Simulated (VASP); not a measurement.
# LuSe (Fm-3m) in VASP: notebook

LuSe is run at these levels: PBEsol; tasks: electric field gradients.

All numbers are computed with VASP 6.6.1; they aren't measurements. Logs are shortened: lines on timing, memory, paths and dates and some standing lists are left out, and cuts for length are marked.

**1. The cell of the first run**

The structure is cubic, space group Fm-3m (No. 225). The conventional cell has a = 5.539 Å, b = 5.539 Å, c = 5.539 Å, α = 90.00°, β = 90.00°, γ = 90.00°. Lu (site symmetry m-3m) has 6 Se at 2.77 Å within 3.7 Å. Se (site symmetry m-3m) has 6 Lu at 2.77 Å within 3.7 Å.

**2. Electric field gradients, PBEsol (21.24 Å³/atom)**

Contents of INCAR:

```
SYSTEM = LuSe
ALGO = Normal
EDIFF = 1E-8
ENCUT = 520
GGA = PS
ISIF = 2
ISMEAR = -1
LASPH = .True.
LCHARG = .False.
LEFG = .True.
LREAL = .False.
LWAVE = .False.
NBANDS = 22
NELM = 80
PREC = Accurate
SIGMA = 0.02
```

Contents of KPOINTS:

```
k-points
0
Gamma
  9 9 9
  0 0 0
```

Contents of POSCAR:

```
LuSe
1.0
    0.0000000000      2.7692880268      2.7692880268
    2.7692880268      0.0000000000      2.7692880268
    2.7692880268      2.7692880268      0.0000000000
Lu Se
1 1
Direct
    0.0000000000      0.0000000000      0.0000000000
    0.5000000000      0.5000000000      0.5000000000
```

Potentials or basis: VASP PAW PBE potentials, release 64 (Lu, Se).

The run is started by

```bash
$ cat potpaw_PBE.64/Lu/POTCAR potpaw_PBE.64/Se/POTCAR > POTCAR
$ mpirun -np 1 vasp_std > vasp.out
```

OUTCAR:

```text
SYSTEM = LuSe
   EDIFF = 1E-8
   ENCUT = 520
   GGA = PS
   ISIF = 2
   ISMEAR = -1
   LASPH = .True.
   LREAL = .False.
   NELM = 80
   PREC = Accurate

 ion  position               nearest neighbor table
   1  0.000  0.000  0.000-   2 2.77   2 2.77   2 2.77   2 2.77   2 2.77   2 2.77
   2  0.500  0.500  0.500-   1 2.77   1 2.77   1 2.77   1 2.77   1 2.77   1 2.77

  LATTYP: Found a face centered cubic cell.
 ALAT       =     5.5385760536

  Lattice vectors:

 A1 = (   0.0000000000,   2.7692880268,   2.7692880268)
 A2 = (   2.7692880268,   0.0000000000,   2.7692880268)
 A3 = (   2.7692880268,   2.7692880268,   0.0000000000)

Analysis of symmetry for initial positions (statically):
=====================================================================
 Subroutine PRICEL returns:
 Original cell was already a primitive cell.

 Routine SETGRP: Setting up the symmetry group for a
 face centered cubic supercell.

 Subroutine GETGRP returns: Found 48 space group operations
 (whereof 48 operations were pure point group operations)
 out of a pool of 48 trial point group operations.

The static configuration has the point symmetry O_h .

Analysis of symmetry for dynamics (positions and initial velocities):
=====================================================================
 Subroutine PRICEL returns:
 Original cell was already a primitive cell.

 Routine SETGRP: Setting up the symmetry group for a
 face centered cubic supercell.

 Subroutine GETGRP returns: Found 48 space group operations
 (whereof 48 operations were pure point group operations)
 out of a pool of 48 trial point group operations.

The dynamic configuration has the point symmetry O_h .

 Subroutine INISYM returns: Found 48 space group operations
 (whereof 48 operations are pure point group operations),
 and found     1 'primitive' translations

----------------------------------------------------------------------------------------

                                     Primitive cell

  volume of cell :      42.4751

  direct lattice vectors                    reciprocal lattice vectors
     0.000000000  2.769288027  2.769288027    -0.180551822  0.180551822  0.180551822
     2.769288027  0.000000000  2.769288027     0.180551822 -0.180551822  0.180551822
     2.769288027  2.769288027  0.000000000     0.180551822  0.180551822 -0.180551822

  length of vectors
     3.916364686  3.916364686  3.916364686     0.312724930  0.312724930  0.312724930

  position of ions in fractional coordinates (direct lattice)
     0.000000000  0.000000000  0.000000000
     0.500000000  0.500000000  0.500000000

  ion indices of the primitive-cell ions
   primitive index   ion index
                 1           1
                 2           2

----------------------------------------------------------------------------------------

 KPOINTS: k-points

Automatic generation of k-mesh.
 Grid dimensions read from file:
 generate k-points for:    9    9    9

 Generating k-lattice:

  Cartesian coordinates                     Fractional coordinates (reciprocal lattice)
    -0.020061314  0.020061314  0.020061314     0.111111111  0.000000000  0.000000000
     0.020061314 -0.020061314  0.020061314     0.000000000  0.111111111  0.000000000
     0.020061314  0.020061314 -0.020061314     0.000000000  0.000000000  0.111111111

  Length of vectors
     0.034747214  0.034747214  0.034747214

  Shift w.r.t. Gamma in fractional coordinates (k-lattice)
     0.000000000  0.000000000  0.000000000

 Subroutine IBZKPT returns following result:
 ===========================================

 Found     35 irreducible k-points:

 Following reciprocal coordinates:
            Coordinates               Weight
  0.000000  0.000000  0.000000      1.000000
  0.111111  0.000000  0.000000      8.000000
  0.222222  0.000000  0.000000      8.000000
  0.333333  0.000000  0.000000      8.000000
  0.444444  0.000000  0.000000      8.000000
  0.111111  0.111111  0.000000      6.000000
[... 16 lines left out ...]
 -0.333333  0.333333  0.000000     12.000000
  0.444444  0.444444  0.000000      6.000000
 [... further k-points ...]
   k-points           NKPTS =     35   k-points in BZ     NKDIM =     35   number of bands    NBANDS=     22
   number of dos      NEDOS =    301   number of ions     NIONS =      2
   total plane-waves  NPLWV =  27000
   dimension x,y,z NGX =    30 NGY =   30 NGZ =   30
   dimension x,y,z NGXF=    60 NGYF=   60 NGZF=   60
   ions per type =               1   1
   NGX,Y,Z   is equivalent  to a cutoff of  12.73, 12.73, 12.73 a.u.
   NGXF,Y,Z  is equivalent  to a cutoff of  25.47, 25.47, 25.47 a.u.
 SYSTEM =  LuSe
   PREC   = accura    normal or accurate (medium, high low for compatibility)
   ISTART =      0    job   : 0-new  1-cont  2-samecut
   ICHARG =      2    charge: 1-file 2-atom 10-const
   ISPIN  =      1    spin polarized calculation?
   LNONCOLLINEAR =      F non collinear calculations
   LSORBIT =      F    spin-orbit coupling
   LASPH  =      T    aspherical Exc in radial PAW
   ENCUT  =  520.0 eV  38.22 Ry    6.18 a.u.   7.28  7.28  7.28*2*pi/ulx,y,z
   NELM   =     80;   NELMIN=  2; NELMDL= -5     # of ELM steps
   EDIFF  = 0.1E-07   stopping-criterion for ELM
   LREAL  =      F    real-space projection
   EDIFFG = 0.1E-06   stopping-criterion for IOM
   NSW    =      0    number of steps for IOM
   IBRION =     -1    ionic relax: 0-MD 1-quasi-New 2-CG
   NFREE  =      0    steps in history (QN), initial steepest desc. (CG)
   ISIF   =      2    stress and relaxation
   ISYM   =      2    0-nonsym 1-usesym 2-fastsym
   POTIM  = 0.5000    time-step for ionic-motion
   TEBEG  =    0.0;   TEEND  =   0.0 temperature during run
   PSTRESS=    0.0 pullay stress
   NELECT =      31.0000    total number of electrons
   NUPDOWN=      -1.0000    fix difference up-down
   EMIN   =  10.00;   EMAX   =-10.00  energy-range for DOS
   EFERMI =   0.00;   METHOD = LEGACY
   ISMEAR =    -1;   SIGMA  =   0.02  broadening in eV -4-tet -1-fermi 0-gaus
   EFERMI_NEDOS =   21; number of points for ismear=-14 and -15
   IALGO  =     38    algorithm
   IMIX   =      4    mixing-type and parameters
     AMIX     =   0.40;   BMIX     =  1.00
     AMIX_MAG =   1.60;   BMIX_MAG =  1.00
  volume/ion in A,a.u.               =      21.24       143.32
  Fermi-wavevector in a.u.,A,eV,Ry     =   1.473954  2.785369 29.559207  2.172540
  Thomas-Fermi vector in A             =   2.588784
   LORBIT       =      0    0 simple, 1 ext, 2 COOP (PROOUT), +10 PAW based schemes
   GGA     = PS    functional components
   LHFCALC =     F    Hartree Fock is set to
   AEXX    =    0.0000 exact exchange contribution
   IVDW    =     0    specifies the selected vdW correction
   LEPSILON=     F    determine dielectric tensor
   LRPA    =     F    only Hartree local field effects (RPA)
 non-spin polarized calculation
  energy-cutoff  :      520.00
  volume of cell :       42.48
 maximum number of plane-waves:      1158
 NGX is ok and might be reduce to    30
   NGX = 15   NGY = 15   NGZ = 15

 number of electron      30.9999991 magnetization

 Free energy of the ion-electron system (eV)
  ---------------------------------------------------
  ext. energy  EPLUGINS =         0.00000000
  ---------------------------------------------------
  free energy    TOTEN  =       -12.03612167 eV

  energy without entropy =      -12.03354786  energy(sigma->0) =      -12.03483477

 E-fermi :   5.8952     XC(G=0): -11.3509

 val. band max:        5.8844578099   @ k =   0.1111   0.0000   0.0000
 cond. band min:       5.9064237079   @ k =   0.4444   0.2222   0.1111
 fundamental gap:      0.0219658979
 Fermi energy:         5.8951523741

 k-point     1 :       0.0000    0.0000    0.0000
  band No.  band energies     occupation
      1     -51.3951      2.00000
      2     -22.0669      2.00000
      3     -22.0669      2.00000
      4     -22.0669      2.00000
      5     -10.0687      2.00000
      6      -0.3073      2.00000
[... 14 lines left out ...]
     21       6.5568      0.00000
     22      12.4095      0.00000

 k-point     2 :       0.1111    0.0000    0.0000
  band No.  band energies     occupation
      1     -51.3945      2.00000
      2     -22.0928      2.00000
      3     -22.0688      2.00000
      4     -22.0688      2.00000
      5      -9.9324      2.00000
      6      -0.3374      2.00000
[... 542 lines left out ...]
 k-point    24 :       0.4444    0.4444    0.0000
  band No.  band energies     occupation
      1     -51.3877      2.00000
      2     -22.2277      2.00000
      3     -22.1312      2.00000
      4     -22.1312      2.00000
      5      -9.1355      2.00000
      6      -0.3387      2.00000
[... 14 lines left out ...]
     21      10.1798      0.00000
     22      14.3062      0.00000

 [... further k-points ...]

------------------------ aborting loop because EDIFF is reached ----------------------------------------

  FORCE on cell =-STRESS in cart. coord.  units (eV):
  Direction    XX          YY          ZZ          XY          YZ          ZX
  --------------------------------------------------------------------------------------
  -------------------------------------------------------------------------------------
  Total        0.2923872      0.2923872      0.2923872      0.0000000      0.0000000      0.0000000
  in kB       11.0289606     11.0289606     11.0289606      0.0000000      0.0000000      0.0000000
  external PRESSURE =      11.0289606 kB  Pullay stress =       0.0000000 kB

 VOLUME and BASIS-vectors are now :
 -----------------------------------------------------------------------------
  energy-cutoff  :      520.00
  volume of cell :       42.48
      direct lattice vectors                 reciprocal lattice vectors
     0.000000000  2.769288027  2.769288027    -0.180551822  0.180551822  0.180551822
     2.769288027  0.000000000  2.769288027     0.180551822 -0.180551822  0.180551822
     2.769288027  2.769288027  0.000000000     0.180551822  0.180551822 -0.180551822

 POSITION                                       TOTAL-FORCE (eV/Angst)
 -----------------------------------------------------------------------------------
      0.00000      0.00000      0.00000        -0.000000     -0.000000     -0.000000
      2.76929      2.76929      2.76929         0.000000      0.000000      0.000000
 -----------------------------------------------------------------------------------
    total drift:                               -0.000000      0.000000      0.000000

  FREE ENERGIE OF THE ION-ELECTRON SYSTEM (eV)
  ---------------------------------------------------
  free  energy   TOTEN  =       -12.0361216731 eV

  energy  without entropy=      -12.0335478613  energy(sigma->0) =      -12.03483477

 Electric field gradients (V/A^2)
---------------------------------------------------------------------
 ion       V_xx      V_yy      V_zz      V_xy      V_xz      V_yz
---------------------------------------------------------------------
   1      -0.000    -0.000     0.000    -0.002    -0.002    -0.002
   2      -0.000     0.000    -0.000    -0.000    -0.000    -0.000
---------------------------------------------------------------------

 Electric field gradients after diagonalization (V/A^2)
 (convention: |V_zz| > |V_xx| > |V_yy|)
----------------------------------------------------------------------
 ion       V_xx      V_yy      V_zz     asymmetry (V_yy - V_xx)/ V_zz
----------------------------------------------------------------------
   1       0.002     0.002    -0.005       0.000
   2       0.000     0.000    -0.001       0.000
----------------------------------------------------------------------

           NMR quadrupolar parameters

 Cq : quadrupolar parameter    Cq=e*Q*V_zz/h
 eta: asymmetry parameters     (V_yy - V_xx)/ V_zz
 Q  : nuclear electric quadrupole moment in mb (millibarn)
----------------------------------------------------------------------
 ion       Cq(MHz)       eta       Q (mb)
----------------------------------------------------------------------
   1      -0.000       0.000       1.000
   2      -0.000       0.000       1.000
----------------------------------------------------------------------
```

It took 57 s on 1 thread of Intel Xeon Platinum 8259CL at 2.50GHz (Skylake/Cascade Lake), shared host; peak memory 0.2 GiB.

Results:

```yaml
Free_energy: -12.0361 eV
Pressure: 1.1 GPa
Band_gap_on_the_k_mesh: zero (an odd number of electrons rules out a gap without spin polarisation)
Largest_electric_field_gradient_by_atom: under 0.05 V/Å² on every atom
```

Caveat: the PAW data sets were made with another functional, which shifts forces and pressure a little; spin-orbit coupling is left out, which moves the levels of the heavy elements; an odd number of electrons without spin polarisation forces a metal; a magnetic or distorted state may lie lower.

**3. Electric field gradients, PBEsol (21.45 Å³/atom)**

This run uses another cell than the first one, of 21.45 Å³/atom.

Contents of INCAR:

```
SYSTEM = LuSe
PREC     = Accurate       ! precision mode
ENCUT    = 520            ! plane-wave cutoff, eV
EDIFF    = 1E-8           ! SCF threshold, eV
ISMEAR   = -1             ! smearing method
SIGMA    = 0.02           ! smearing width, eV
LREAL    = .False.        ! projectors in reciprocal space
LASPH    = .True.         ! aspherical terms in the spheres
NELM     = 80             ! most SCF steps
ALGO     = Normal         ! electronic algorithm
ISIF     = 2              ! what is computed and relaxed
LWAVE    = .False.        ! write WAVECAR
LCHARG   = .False.        ! write CHGCAR
GGA      = PS             ! functional
LEFG     = .True.       
NBANDS   = 22             ! bands
```

Contents of KPOINTS:

```
Automatic mesh
0
Gamma
  9 9 9
  0 0 0
```

Contents of POSCAR:

```
LuSe
1.0
    0.0000000000      2.7786755156      2.7786755156
    2.7786755156      0.0000000000      2.7786755156
    2.7786755156      2.7786755156      0.0000000000
Lu Se
1 1
Direct
    0.0000000000      0.0000000000      0.0000000000
    0.5000000000      0.5000000000      0.5000000000
```

Potentials or basis: VASP PAW PBE potentials, release 64 (Lu, Se).

The run is started by

```bash
$ cat potpaw_PBE.64/Lu/POTCAR potpaw_PBE.64/Se/POTCAR > POTCAR
$ mpirun -np 1 vasp_std > vasp.out
```

OUTCAR:

```text
SYSTEM = LuSe
   PREC = Accurate
   ENCUT = 520
   EDIFF = 1E-8
   ISMEAR = -1
   LREAL = .False.
   LASPH = .True.
   NELM = 80
   ISIF = 2
   GGA = PS

 ion  position               nearest neighbor table
   1  0.000  0.000  0.000-   2 2.78   2 2.78   2 2.78   2 2.78   2 2.78   2 2.78
   2  0.500  0.500  0.500-   1 2.78   1 2.78   1 2.78   1 2.78   1 2.78   1 2.78

  LATTYP: Found a face centered cubic cell.
 ALAT       =     5.5573510312

  Lattice vectors:

 A1 = (   0.0000000000,   2.7786755156,   2.7786755156)
 A2 = (   2.7786755156,   0.0000000000,   2.7786755156)
 A3 = (   2.7786755156,   2.7786755156,   0.0000000000)

Analysis of symmetry for initial positions (statically):
=====================================================================
 Subroutine PRICEL returns:
 Original cell was already a primitive cell.

 Routine SETGRP: Setting up the symmetry group for a
 face centered cubic supercell.

[... 789 lines left out ...]
      direct lattice vectors                 reciprocal lattice vectors
     0.000000000  2.778675516  2.778675516    -0.179941845  0.179941845  0.179941845
     2.778675516  0.000000000  2.778675516     0.179941845 -0.179941845  0.179941845
     2.778675516  2.778675516  0.000000000     0.179941845  0.179941845 -0.179941845

 POSITION                                       TOTAL-FORCE (eV/Angst)
 -----------------------------------------------------------------------------------
      0.00000      0.00000      0.00000         0.000000      0.000000      0.000000
      2.77868      2.77868      2.77868         0.000000      0.000000     -0.000000
 -----------------------------------------------------------------------------------
    total drift:                               -0.000000      0.000000      0.000000

  FREE ENERGIE OF THE ION-ELECTRON SYSTEM (eV)
  ---------------------------------------------------
  free  energy   TOTEN  =       -12.0379312378 eV

  energy  without entropy=      -12.0352896242  energy(sigma->0) =      -12.03661043

 Electric field gradients (V/A^2)
---------------------------------------------------------------------
 ion       V_xx      V_yy      V_zz      V_xy      V_xz      V_yz
---------------------------------------------------------------------
   1      -0.000    -0.000    -0.000    -0.003    -0.003    -0.003
   2       0.000     0.000     0.000    -0.000    -0.000    -0.000
---------------------------------------------------------------------

 Electric field gradients after diagonalization (V/A^2)
 (convention: |V_zz| > |V_xx| > |V_yy|)
----------------------------------------------------------------------
 ion       V_xx      V_yy      V_zz     asymmetry (V_yy - V_xx)/ V_zz
----------------------------------------------------------------------
   1       0.003     0.003    -0.005       0.000
   2       0.000     0.000    -0.001       0.000
----------------------------------------------------------------------

           NMR quadrupolar parameters

 Cq : quadrupolar parameter    Cq=e*Q*V_zz/h
 eta: asymmetry parameters     (V_yy - V_xx)/ V_zz
 Q  : nuclear electric quadrupole moment in mb (millibarn)
----------------------------------------------------------------------
 ion       Cq(MHz)       eta       Q (mb)
----------------------------------------------------------------------
   1      -0.000       0.000       1.000
   2      -0.000       0.000       1.000
----------------------------------------------------------------------
```

OSZICAR:

```text
N       E                     dE             d eps       ncg     rms          rms(c)
DAV:   1     0.142704739276E+03    0.14270E+03   -0.12372E+04  2072   0.438E+03
DAV:   2     0.505608483036E-02   -0.14270E+03   -0.13499E+03  1780   0.494E+02
DAV:   3    -0.117577807313E+02   -0.11763E+02   -0.11572E+02  1776   0.865E+01
DAV:   4    -0.122179140080E+02   -0.46013E+00   -0.45806E+00  2122   0.159E+01
DAV:   5    -0.122325516942E+02   -0.14638E-01   -0.14629E-01  1958   0.275E+00    0.639E+00
DAV:   6    -0.120682984297E+02    0.16425E+00   -0.35542E-01  2556   0.275E+01    0.353E+00
DAV:   7    -0.120410524031E+02    0.27246E-01   -0.15596E-01  2392   0.413E+00    0.916E-01
DAV:   8    -0.120379087899E+02    0.31436E-02   -0.15866E-02  2558   0.261E+00    0.122E-01
DAV:   9    -0.120378855090E+02    0.23281E-04   -0.14252E-03  2470   0.677E-01    0.736E-02
DAV:  10    -0.120379327076E+02   -0.47199E-04   -0.18917E-04  2396   0.203E-01    0.189E-02
DAV:  11    -0.120379312146E+02    0.14930E-05   -0.20920E-05  2494   0.918E-02    0.507E-03
DAV:  12    -0.120379313484E+02   -0.13376E-06   -0.28111E-06  2272   0.142E-02    0.138E-03
DAV:  13    -0.120379312753E+02    0.73078E-07   -0.19208E-07  2456   0.558E-03    0.535E-04
DAV:  14    -0.120379312277E+02    0.47557E-07   -0.33461E-08  1986   0.337E-03    0.502E-04
DAV:  15    -0.120379312420E+02   -0.14301E-07   -0.55322E-09  1234   0.815E-04    0.588E-05
DAV:  16    -0.120379312378E+02    0.41900E-08   -0.10747E-09  1004   0.267E-04
   1 F= -.12037931E+02 E0= -.12036610E+02  d E =-.264161E-02
```

It took 59 s on 1 thread of Intel Xeon Platinum 8259CL at 2.50GHz (Skylake/Cascade Lake), shared host; peak memory 0.2 GiB.

What came out:

```yaml
Free_energy: -12.0379 eV
Pressure: 0.1 GPa
Band_gap_on_the_k_mesh: zero (an odd number of electrons rules out a gap without spin polarisation)
Largest_electric_field_gradient_by_atom: under 0.05 V/Å² on every atom
```

Caveat: the PAW data sets were made with another functional, which shifts forces and pressure a little; spin-orbit coupling is left out, which moves the levels of the heavy elements; an odd number of electrons without spin polarisation forces a metal; a magnetic or distorted state may lie lower.

(Continued in part 2 of 2.)

The gap in the log of VASP goes by the Fermi energy; the results here count the filled bands.